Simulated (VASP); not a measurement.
# SrSn3Pd (d3) (I4mm) in VASP: further runs

Runs on SrSn3Pd (d3). Level: PBEsol+D3(BJ). Tasks: single point.

Everything below comes from runs of VASP 6.6.1. Logs are shortened: lines on timing, memory, paths and dates and some standing lists are left out, and cuts for length are marked.

**1. The structure**

The structure is tetragonal, space group I4mm (No. 107). Conventional cell: a = 4.722 Å, b = 4.722 Å, c = 11.080 Å, α = 90.00°, β = 90.00°, γ = 90.00°. Sr (site symmetry 4mm) is surrounded by 12 Sn at 3.47 to 3.64 Å and 5 Pd at 3.71 to 3.93 Å. Sn (site symmetry 2mm) has 2 Pd at 2.63 Å and 2 Sn at 2.99 Å as nearest neighbours. Sn (site symmetry 4mm) has 1 Pd at 2.55 Å as nearest neighbours. Around Pd (site symmetry 4mm) lie 5 Sn at 2.55 to 2.63 Å.

**2. Single point, PBEsol+D3(BJ)**

INCAR reads:

```
PREC = Accurate ; ENCUT = 520
EDIFF = 1E-7 ; ISMEAR = 0
SIGMA = 0.1 ; LREAL = F
LASPH = T ; NELM = 100
ALGO = Normal ; ISIF = 2
LWAVE = F ; LCHARG = F
GGA = PS ; IVDW = 12
NBANDS = 39
```

KPOINTS reads:

```
Automatic mesh
0
Gamma
  10 10 10
```

POSCAR reads:

```
SrSn3Pd
1.0
   -2.3610092272      2.3610092272      5.5397690238
    2.3610092272     -2.3610092272      5.5397690238
    2.3610092272      2.3610092272     -5.5397690238
Sr Sn Pd
1 3 1
Direct
   -0.0038023650     -0.0038023650      0.0000000000
    0.7461958605      0.2461958605      0.5000000000
    0.2461958605      0.7461958605      0.5000000000
    0.4111307381      0.4111307381      0.0000000000
    0.6412799059      0.6412799059      0.0000000000
```

Potentials or basis: VASP PAW PBE potentials, release 64 (Sr_sv, Sn_d, Pd).

The run is started by

```bash
cat potpaw_PBE.64/Sr_sv/POTCAR potpaw_PBE.64/Sn_d/POTCAR potpaw_PBE.64/Pd/POTCAR > POTCAR
mpirun -np 1 vasp_std > vasp.out
```

OUTCAR:

```text
PREC = Accurate
   ENCUT = 520
   EDIFF = 1E-7
   ISMEAR = 0
   LREAL = F
   LASPH = T
   NELM = 100
   ISIF = 2
   GGA = PS
   IVDW = 12
 IVDW          = 12

 ion  position               nearest neighbor table
   1  0.996  0.996  0.000-   4 3.47   4 3.47   4 3.47   4 3.47   3 3.64   2 3.64   2 3.64   3 3.64
                             3 3.64   2 3.64   3 3.64   2 3.64   5 3.71   5 3.71   5 3.71   5 3.71
   2  0.746  0.246  0.500-   5 2.63   5 2.63   4 2.99   4 2.99   3 3.34   3 3.34   3 3.34   3 3.34
                             1 3.64   1 3.64   1 3.64   1 3.64
   3  0.246  0.746  0.500-   5 2.63   5 2.63   4 2.99   4 2.99   2 3.34   2 3.34   2 3.34   2 3.34
                             1 3.64   1 3.64   1 3.64   1 3.64
   4  0.411  0.411  0.000-   5 2.55   3 2.99   2 2.99   3 2.99   2 2.99   1 3.47   1 3.47   1 3.47
                             1 3.47
   5  0.641  0.641  0.000-   4 2.55   2 2.63   3 2.63   2 2.63   3 2.63   1 3.71   1 3.71   1 3.71
                             1 3.71   1 3.93

  LATTYP: Found a body centered tetragonal cell.
 ALAT       =     4.7220184544
 C/A-ratio  =     2.3463563632

  Lattice vectors:

 A1 = (  -2.3610092272,   2.3610092272,   5.5397690238)
 A2 = (   2.3610092272,  -2.3610092272,   5.5397690238)
 A3 = (   2.3610092272,   2.3610092272,  -5.5397690238)

Analysis of symmetry for initial positions (statically):
=====================================================================
 Subroutine PRICEL returns:
 Original cell was already a primitive cell.

 Routine SETGRP: Setting up the symmetry group for a
 body centered tetragonal supercell.

 Subroutine GETGRP returns: Found  8 space group operations
 (whereof  8 operations were pure point group operations)
 out of a pool of 16 trial point group operations.

The static configuration has the point symmetry C_4v.

Analysis of symmetry for dynamics (positions and initial velocities):
=====================================================================
 Subroutine PRICEL returns:
 Original cell was already a primitive cell.

 Routine SETGRP: Setting up the symmetry group for a
 body centered tetragonal supercell.

 Subroutine GETGRP returns: Found  8 space group operations
 (whereof  8 operations were pure point group operations)
 out of a pool of 16 trial point group operations.

The dynamic configuration has the point symmetry C_4v.

 Subroutine INISYM returns: Found  8 space group operations
 (whereof  8 operations are pure point group operations),
 and found     1 'primitive' translations

----------------------------------------------------------------------------------------

                                     Primitive cell

  volume of cell :     123.5228

  direct lattice vectors                    reciprocal lattice vectors
    -2.361009227  2.361009227  5.539769024     0.000000000  0.211773844  0.090256471
     2.361009227 -2.361009227  5.539769024     0.211773844  0.000000000  0.090256471
     2.361009227  2.361009227 -5.539769024     0.211773844  0.211773844  0.000000000

  length of vectors
     6.468212271  6.468212271  6.468212271     0.230205108  0.230205108  0.299493442

  position of ions in fractional coordinates (direct lattice)
     0.996197635  0.996197635  0.000000000
     0.746195861  0.246195861  0.500000000
     0.246195861  0.746195861  0.500000000
     0.411130738  0.411130738  0.000000000
     0.641279906  0.641279906  0.000000000

  ion indices of the primitive-cell ions
   primitive index   ion index
                 1           1
                 2           2
                 3           3
                 4           4
                 5           5

----------------------------------------------------------------------------------------

 KPOINTS: Automatic mesh

Automatic generation of k-mesh.
 Grid dimensions read from file:
 generate k-points for:   10   10   10

 Generating k-lattice:

  Cartesian coordinates                     Fractional coordinates (reciprocal lattice)
     0.000000000  0.021177384  0.009025647     0.100000000  0.000000000  0.000000000
     0.021177384  0.000000000  0.009025647     0.000000000  0.100000000  0.000000000
     0.021177384  0.021177384  0.000000000     0.000000000  0.000000000  0.100000000

  Length of vectors
     0.023020511  0.023020511  0.029949344

  Shift w.r.t. Gamma in fractional coordinates (k-lattice)
     0.000000000  0.000000000  0.000000000

 Subroutine IBZKPT returns following result:
 ===========================================

 Found    102 irreducible k-points:

 Following reciprocal coordinates:
            Coordinates               Weight
  0.000000  0.000000  0.000000      1.000000
  0.100000 -0.000000  0.000000      8.000000
  0.200000 -0.000000  0.000000      8.000000
  0.300000  0.000000  0.000000      8.000000
  0.400000  0.000000  0.000000      8.000000
  0.500000  0.000000  0.000000      4.000000
[... 16 lines left out ...]
  0.300000  0.300000  0.000000      8.000000
  0.400000  0.300000 -0.000000     16.000000
 [... further k-points ...]
   k-points           NKPTS =    102   k-points in BZ     NKDIM =    102   number of bands    NBANDS=     39
   number of dos      NEDOS =    301   number of ions     NIONS =      5
   total plane-waves  NPLWV = 110592
   dimension x,y,z NGX =    48 NGY =   48 NGZ =   48
   dimension x,y,z NGXF=    96 NGYF=   96 NGZF=   96
   ions per type =               1   3   1
   NGX,Y,Z   is equivalent  to a cutoff of  12.34, 12.34, 12.34 a.u.
   NGXF,Y,Z  is equivalent  to a cutoff of  24.67, 24.67, 24.67 a.u.
 SYSTEM =  unknown system
   PREC   = accura    normal or accurate (medium, high low for compatibility)
   ISTART =      0    job   : 0-new  1-cont  2-samecut
   ICHARG =      2    charge: 1-file 2-atom 10-const
   ISPIN  =      1    spin polarized calculation?
   LNONCOLLINEAR =      F non collinear calculations
   LSORBIT =      F    spin-orbit coupling
   LASPH  =      T    aspherical Exc in radial PAW
   ENCUT  =  520.0 eV  38.22 Ry    6.18 a.u.  12.03 12.03 12.03*2*pi/ulx,y,z
   NELM   =    100;   NELMIN=  2; NELMDL= -5     # of ELM steps
   EDIFF  = 0.1E-06   stopping-criterion for ELM
   LREAL  =      F    real-space projection
   EDIFFG = 0.1E-05   stopping-criterion for IOM
   NSW    =      0    number of steps for IOM
   IBRION =     -1    ionic relax: 0-MD 1-quasi-New 2-CG
   NFREE  =      0    steps in history (QN), initial steepest desc. (CG)
   ISIF   =      2    stress and relaxation
   ISYM   =      2    0-nonsym 1-usesym 2-fastsym
   POTIM  = 0.5000    time-step for ionic-motion
   TEBEG  =    0.0;   TEEND  =   0.0 temperature during run
   PSTRESS=    0.0 pullay stress
   NELECT =      62.0000    total number of electrons
   NUPDOWN=      -1.0000    fix difference up-down
   EMIN   =  10.00;   EMAX   =-10.00  energy-range for DOS
   EFERMI =   0.00;   METHOD = LEGACY
   ISMEAR =     0;   SIGMA  =   0.10  broadening in eV -4-tet -1-fermi 0-gaus
   EFERMI_NEDOS =   21; number of points for ismear=-14 and -15
   IALGO  =     38    algorithm
   IMIX   =      4    mixing-type and parameters
     AMIX     =   0.40;   BMIX     =  1.00
     AMIX_MAG =   1.60;   BMIX_MAG =  1.00
  volume/ion in A,a.u.               =      24.70       166.71
  Fermi-wavevector in a.u.,A,eV,Ry     =   1.301037  2.458604 23.030552  1.692698
  Thomas-Fermi vector in A             =   2.432197
   LORBIT       =      0    0 simple, 1 ext, 2 COOP (PROOUT), +10 PAW based schemes
   GGA     = PS    functional components
   LHFCALC =     F    Hartree Fock is set to
   AEXX    =    0.0000 exact exchange contribution
   IVDW    =    12    specifies the selected vdW correction
   LEPSILON=     F    determine dielectric tensor
   LRPA    =     F    only Hartree local field effects (RPA)
 non-spin polarized calculation
 Gauss-broadening in eV      SIGMA  =   0.10
  energy-cutoff  :      520.00
  volume of cell :      123.52
 maximum number of plane-waves:      3372
   NGX = 25   NGY = 25   NGZ = 25

 number of electron      62.0000000 magnetization

 Free energy of the ion-electron system (eV)
  ---------------------------------------------------
  ext. energy  EPLUGINS =         0.00000000
  ---------------------------------------------------
  free energy    TOTEN  =       -23.57203008 eV

  energy without entropy =      -23.56285496  energy(sigma->0) =      -23.56744252

 E-fermi :   7.5743     XC(G=0): -10.6213

 val. band max:        7.5704729902   @ k =   0.5000   0.5000   0.3000
 cond. band min:       7.5791171990   @ k =   0.4000   0.0000   0.0000
 fundamental gap:      0.0086442089
 Fermi energy:         7.5743036093

 k-point     1 :       0.0000    0.0000    0.0000
  band No.  band energies     occupation
      1     -28.1967      2.00000
      2     -13.9688      2.00000
      3     -13.9506      2.00000
      4     -13.9392      2.00000
      5     -13.9392      2.00000
      6     -13.8477      2.00000
[... 31 lines left out ...]
     38      11.4923      0.00000
     39      11.8779      0.00000

 k-point     2 :       0.1000   -0.0000    0.0000
  band No.  band energies     occupation
      1     -28.1966      2.00000
      2     -13.9635      2.00000
      3     -13.9542      2.00000
      4     -13.9381      2.00000
      5     -13.9298      2.00000
      6     -13.8499      2.00000
[... 31 lines left out ...]
     38      11.6025      0.00000
     39      12.0511      0.00000

 k-point     3 :       0.2000   -0.0000    0.0000
  band No.  band energies     occupation
      1     -28.1962      2.00000
      2     -13.9538      2.00000
      3     -13.9509      2.00000
      4     -13.9322      2.00000
      5     -13.9145      2.00000
      6     -13.8569      2.00000
[... 832 lines left out ...]
 k-point    23 :       0.3000    0.3000    0.0000
  band No.  band energies     occupation
      1     -28.1949      2.00000
      2     -13.9517      2.00000
      3     -13.9321      2.00000
      4     -13.8910      2.00000
      5     -13.8856      2.00000
      6     -13.8705      2.00000
[... 31 lines left out ...]
     38      12.2005      0.00000
     39      12.2923      0.00000

 k-point    24 :       0.4000    0.3000   -0.0000
  band No.  band energies     occupation
      1     -28.1946      2.00000
      2     -13.9439      2.00000
      3     -13.9293      2.00000
      4     -13.8990      2.00000
      5     -13.8764      2.00000
      6     -13.8615      2.00000
[... 31 lines left out ...]
     38      12.1469      0.00000
     39      12.3563      0.00000

 [... further k-points ...]

------------------------ aborting loop because EDIFF is reached ----------------------------------------

 Edisp (eV)   -2.16015

 E8    (eV) :    -1.5382

  FORCE on cell =-STRESS in cart. coord.  units (eV):
  Direction    XX          YY          ZZ          XY          YZ          ZX
  --------------------------------------------------------------------------------------
  -------------------------------------------------------------------------------------
  Total       0.03896     0.03896     0.03473     0.00000     0.00000     0.00000
  in kB       0.50536     0.50536     0.45052     0.00000     0.00000     0.00000
  external pressure =        0.49 kB  Pullay stress =        0.00 kB

 VOLUME and BASIS-vectors are now :
 -----------------------------------------------------------------------------
  energy-cutoff  :      520.00
  volume of cell :      123.52
      direct lattice vectors                 reciprocal lattice vectors
    -2.361009227  2.361009227  5.539769024     0.000000000  0.211773844  0.090256471
     2.361009227 -2.361009227  5.539769024     0.211773844  0.000000000  0.090256471
     2.361009227  2.361009227 -5.539769024     0.211773844  0.211773844  0.000000000

 POSITION                                       TOTAL-FORCE (eV/Angst)
 -----------------------------------------------------------------------------------
      0.00000      0.00000     11.03741        -0.000000     -0.000000      0.002402
      0.00000      2.36101      2.72774         0.000000      0.000000      0.001850
      2.36101      0.00000      2.72774         0.000000      0.000000      0.001850
      0.00000      0.00000      4.55514        -0.000000     -0.000000     -0.006125
      0.00000      0.00000      7.10509         0.000000      0.000000      0.000023
 -----------------------------------------------------------------------------------
    total drift:                               -0.000000     -0.000000      0.000432

  FREE ENERGIE OF THE ION-ELECTRON SYSTEM (eV)
  ---------------------------------------------------
  free  energy   TOTEN  =       -25.7321770353 eV

  energy  without entropy=      -25.7230019163  energy(sigma->0) =      -25.72758948
```

It took 7.5 min on 1 thread of Intel Xeon 6975P-C (Granite Rapids), shared host; peak memory 0.65 GiB.

Results:

- Free energy: -25.7322 eV
- Pressure: 0.0 GPa
- Largest force: 0.006 eV/Å
- Band gap on the k mesh: none (metal or under the smearing width)
- Dispersion energy per atom: -0.432 eV

Forces in eV/Å, atoms in the order of the input:
```
Sr   0.000  0.000  0.002
Sn   0.000  0.000  0.002
Sn   0.000  0.000  0.002
Sn   0.000  0.000 -0.006
Pd   0.000  0.000  0.000
```

Caveat: the PAW data sets were made with another functional, which shifts forces and pressure a little; pairwise dispersion overbinds metals, which lowers pressure and volume.

**3. Single point, PBEsol+D3(BJ)**

This run uses another cell than the first one, of 25.77 Å³/atom, 1.043 times its volume.

INCAR reads:

```
SYSTEM = SrSn3Pd
ALGO = Normal
EDIFF = 1E-6
ENCUT = 520
GGA = PS
ISIF = 2
ISMEAR = 0
IVDW = 12
LASPH = .True.
LCHARG = .False.
LREAL = .False.
LWAVE = .False.
NBANDS = 39
NELM = 100
PREC = Accurate
SIGMA = 0.1
```

KPOINTS reads:

```
k-points
0
Gamma
  6 6 6
  0 0 0
```

POSCAR reads:

```
SrSn3Pd
1.0
   -2.3950000000      2.3950000000      5.6150000000
    2.3950000000     -2.3950000000      5.6150000000
    2.3950000000      2.3950000000     -5.6150000000
Sr Sn Pd
1 3 1
Direct
    0.0000000000      0.0000000000      0.0000000000
    0.7450000000      0.2450000000      0.5000000000
    0.2450000000      0.7450000000      0.5000000000
    0.4090000000      0.4090000000      0.0000000000
    0.6420000000      0.6420000000      0.0000000000
```

Potentials or basis: VASP PAW PBE potentials, release 64 (Sr_sv, Sn_d, Pd).

The run is started by

```bash
cat potpaw_PBE.64/Sr_sv/POTCAR potpaw_PBE.64/Sn_d/POTCAR potpaw_PBE.64/Pd/POTCAR > POTCAR
mpirun -np 1 vasp_std > vasp.out
```

Run time: 2.6 min. Hardware: 1 thread of Intel Xeon 6975P-C (Granite Rapids), shared host; peak memory 0.43 GiB.

Results (log left out):

```yaml
Free_energy: -25.7073 eV
Pressure: -2.8 GPa
Largest_force: 0.199 eV/Å
Band_gap_on_the_k_mesh: none (metal or under the smearing width)
Dispersion_energy_per_atom: -0.414 eV
```

Forces in eV/Å, atoms in the order of the input:
```
Sr   0.000  0.000 -0.076
Sn   0.000  0.000  0.022
Sn   0.000  0.000  0.022
Sn   0.000  0.000  0.199
Pd   0.000  0.000 -0.167
```

Stress tensor (GPa, compression positive):
```
-2.74  0.00  0.00
 0.00 -2.74  0.00
 0.00  0.00 -2.86
```

Levels at points of the mesh, in eV from the Fermi level:
```
           k point  band 27  band 28  band 29  band 30  band 31  band 32  band 33  band 34  band 35  band 36
(0.00, 0.00, 0.00)    -2.94    -2.52    -1.84    -1.84     0.33     0.33     0.52     0.88     3.40     3.45
(0.50, 0.00, 0.00)    -3.27    -2.84    -1.62    -0.82    -0.21     0.09     0.98     1.19     1.81     3.18
(0.50, 0.50, 0.00)    -3.28    -3.17    -2.48    -2.19    -2.02     1.46     1.94     2.59     3.39     4.18
(0.50, 0.50, 0.50)    -2.52    -2.52    -2.26    -0.32     0.94     1.45     1.45     2.01     2.37     2.60
```

Caveat: the PAW data sets were made with another functional, which shifts forces and pressure a little; pairwise dispersion overbinds metals, which lowers pressure and volume.
